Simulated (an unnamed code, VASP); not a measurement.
# MgCdSeS in two plane-wave programs, part 2 of 2

One calculation is typed for both programs; each brings its own data sets and cutoff. How far apart do they land? The cell is invented: As first built, before any earlier steps moved the atoms: it takes the ZnCdSeS structure with some of its atoms replaced by other elements, volume scaled by an estimate. It may not be a known or stable phase. The cell comes out of the VASP series on this material, whose earlier steps may have relaxed, scaled or displaced it; both programs get it as it stands.

VASP 6.6.1 and the unnamed code.

So far: The starting structure; the unnamed code: relaxation of cell and atoms, PBE with D3(BJ); VASP: relaxation of cell and atoms, PBE with D3(BJ).

### 3. VASP: relaxation of cell and atoms, PBE with D3(BJ) (continued)

Level of this step: PBE with D3(BJ); plane waves and PAW (Cd, Se, S, Mg); invented cell (VASP).

Numbers of over 12 decimals in the logs are rounded to 6 here.

Parts of OUTCAR (step 3):

```text
ion  position               nearest neighbor table
   1  0.000  0.000  0.516-   3 2.53   2 2.61   2 2.61   2 2.61
   2  0.333  0.667  0.362-   4 2.56   1 2.61   1 2.61   1 2.61
   3  0.000  0.000  0.889-   4 2.48   4 2.48   4 2.48   1 2.53
   4  0.333  0.667  0.985-   3 2.48   3 2.48   3 2.48   2 2.56

  LATTYP: Found a hexagonal cell.
 ALAT       =     4.1479216053
 C/A-ratio  =     1.6357251301

 Subroutine GETGRP returns: Found  6 space group operations
 (whereof  6 operations were pure point group operations)

The static configuration has the point symmetry C_3v.

 Found     24 irreducible k-points:

   k-points           NKPTS =     24   k-points in BZ     NKDIM =     24   number of bands    NBANDS=     19

   dimension x,y,z NGX =    28 NGY =   28 NGZ =   48
   dimension x,y,z NGXF=    56 NGYF=   56 NGZF=   96

   ENCUT  =  400.0 eV  29.40 Ry    5.42 a.u.   6.76  6.76 11.06*2*pi/ulx,y,z

   NELECT =      26.0000    total number of electrons

 k-points in reciprocal lattice and weights: Automatic mesh
   0.00000000  0.00000000  0.00000000       0.007
   0.16666667  0.00000000  0.00000000       0.042
   0.33333333  0.00000000  0.00000000       0.042
   0.50000000  0.00000000  0.00000000       0.021
   0.16666667  0.16666667  0.00000000       0.042
   0.33333333  0.16666667  0.00000000       0.083
   0.33333333  0.33333333  0.00000000       0.014
   0.00000000  0.00000000  0.25000000       0.014
   0.16666667  0.00000000  0.25000000       0.042
[...]
0.33333333  0.16666667  0.50000000       0.083
   0.33333333  0.33333333  0.50000000       0.014

 Edisp (eV)   -1.18189

 average (electrostatic) potential at core
       1 -39.2708       2 -55.5720       3 -89.0027       4 -39.4935

 E-fermi :   2.3268

 k-point     1 :       0.0000    0.0000    0.0000
  band No.  band energies     occupation
    ...
      9      -0.0884      2.00000
     10      -0.0883      2.00000
     11       0.9904      2.00000
     12       1.5621      2.00000
     13       1.5621      2.00000
     14       3.0186      0.00000
     15       4.7273      0.00000
     16       7.7908      0.00000
     17       7.7908      0.00000
     18       7.9734      0.00000
    ...

 k-point     2 :       0.1667    0.0000    0.0000
  band No.  band energies     occupation
    ...
      9      -0.7843      2.00000
     10      -0.2407      2.00000
     11       0.2281      2.00000
     12       0.9268      2.00000
     13       1.3335      2.00000
     14       4.0906      0.00000
     15       5.4873      0.00000
     16       7.1941      0.00000
     17       7.8185      0.00000
     18       8.1843      0.00000
    ...

 k-point     3 :       0.3333    0.0000    0.0000
  band No.  band energies     occupation
    ...
      9      -1.7057      2.00000
     10      -1.1301      2.00000
     11      -0.5247      2.00000
     12       0.3878      2.00000
     13       0.9318      2.00000
     14       5.0772      0.00000
     15       5.3868      0.00000
     16       6.5860      0.00000
     17       7.8466      0.00000
     18       8.1172      0.00000
    ...

 Edisp (eV)   -1.18204

  Total       0.01264     0.01264    -0.03826    -0.00000     0.00000     0.00000
  in kB       0.20025     0.20025    -0.60633    -0.00000     0.00000     0.00000
  external pressure =       -0.07 kB  Pullay stress =        0.00 kB

  energy-cutoff  :      400.00
  volume of cell :      101.11
      direct lattice vectors                 reciprocal lattice vectors
     4.147718091 -0.000000003 -0.000000000     0.241096424  0.139197113 -0.000000000
    -2.073859552  3.592029410  0.000000000     0.000000000  0.278394157 -0.000000000
     0.000000000  0.000000000  6.786352530     0.000000000 -0.000000000  0.147354561

 POSITION                                       TOTAL-FORCE (eV/Angst)
 -----------------------------------------------------------------------------------
      0.00000      0.00000      3.50005         0.000000      0.000000      0.004012
     -0.00000      2.39469      2.45963        -0.000000     -0.000000     -0.001585
      4.14772     -0.00000      6.03650         0.000000      0.000000      0.006113
     -0.00000      2.39469      6.67985        -0.000000     -0.000000     -0.008541
 -----------------------------------------------------------------------------------
    total drift:                                0.000014     -0.000001      0.000153

  FREE ENERGIE OF THE ION-ELECTRON SYSTEM (eV)
  ---------------------------------------------------
  free  energy   TOTEN  =       -14.9502528494 eV

  energy  without entropy=      -14.9502528278  energy(sigma->0) =      -14.95025284

 reached required accuracy - stopping structural energy minimisation

 total charge
# of ion       s       p       d       tot
------------------------------------------
    1        0.442   0.333   9.554  10.329
    2        1.439   2.445   0.020   3.904
    3        1.314   2.462   0.000   3.776
    4        0.161   0.135   0.035   0.331
--------------------------------------------------
tot          3.356   5.375   9.609  18.340

[... 3 further parts left out ...]
```

CONTCAR:

```
MgCdSeS
   1.00000000000000
     4.1477180914651610   -0.0000000034709140   -0.0000000000000000
    -2.0738595516327165    3.5920294095089762    0.0000000000000000
     0.0000000000000000    0.0000000000000000    6.7863525304478012
  Cd              Se              S               Mg
     1     1     1     1
Direct
     0.0000000000000000    0.0000000000000000    0.5157483854592219
     0.3333333300000021    0.6666666699999979    0.3624382654038608
     1.0000000000000000    0.0000000000000000    0.8895062892763624
     0.3333333300000021    0.6666666699999979    0.9843070598605572
```

### 4. Comparison

Known differences besides the PAW data sets themselves: both relaxations stop at a tolerance, which leaves soft axes loose, and VASP keeps its plane-wave basis; the data sets hold 52 valence electrons in the unnamed code (default PAW (the set named soft_2) files) and 26 in VASP; the cutoff is 420 eV in the unnamed code and 400 eV in VASP; VASP leaves aspherical gradient terms in its spheres out (LASPH is not set), the unnamed code keeps them; the unnamed code adds a Pulay correction to the stress that steers its cell, VASP none. Total energies have different zeros and are not compared.

The two programs side by side:

```
                                         quantity  unnamed   VASP  difference
                                      volume (Å³)  101.31  101.11     +0.20 %
edge a after relaxation, in the typed setting (Å)   4.154   4.148     +0.15 %
edge c after relaxation, in the typed setting (Å)   6.779   6.786     -0.10 %
```

The walks stopped with -0.01 GPa left in the unnamed code and -0.01 GPa in VASP; each walk ends within a tolerance, so the volume difference is uncertain by about these residues over the bulk modulus, most in soft cells.

### 5. What came out

```yaml
difference_in_volume_relaxation_of_cell_and_atoms_pbe_with_d3_bj: 0.20 %
```

What this shows: The difference in volume is 0.20 % (relaxation of cell and atoms, PBE with D3(BJ)), within the 1.2 % picked in this series as the mark of a large difference, as far as the stopping tolerances let one tell. Differences of this kind measure data sets and numerical settings, not the functional's error against experiment.

Measured cost of the runs behind these results (cell relaxation, PBE+D3(BJ), MgCdSeS, 4 atoms, k-mesh 6×6×4), on shared hosts:

| program | cutoff | hardware | wall time |
| --- | --- | --- | --- |
| VASP | 400 eV | 2 MPI ranks of AMD EPYC 7R43 (Zen 3) | not given |
| unnamed code | 420 eV | 4 threads of Arm Neoverse V2 | 6.9 s |

[Lines on the potential files, build, host, timing and source positions are cut from VASP's logs without a mark.]

[Logs are printed without paths, hosts, clocks, repeated set-up lines and the standing remarks that a program may print on its own settings, such as how far it seeks lower states.]

[Hosts, paths, dates, database ids (printed as entryN), source tags and the programs' standing remarks are cut or masked in the printed files.]
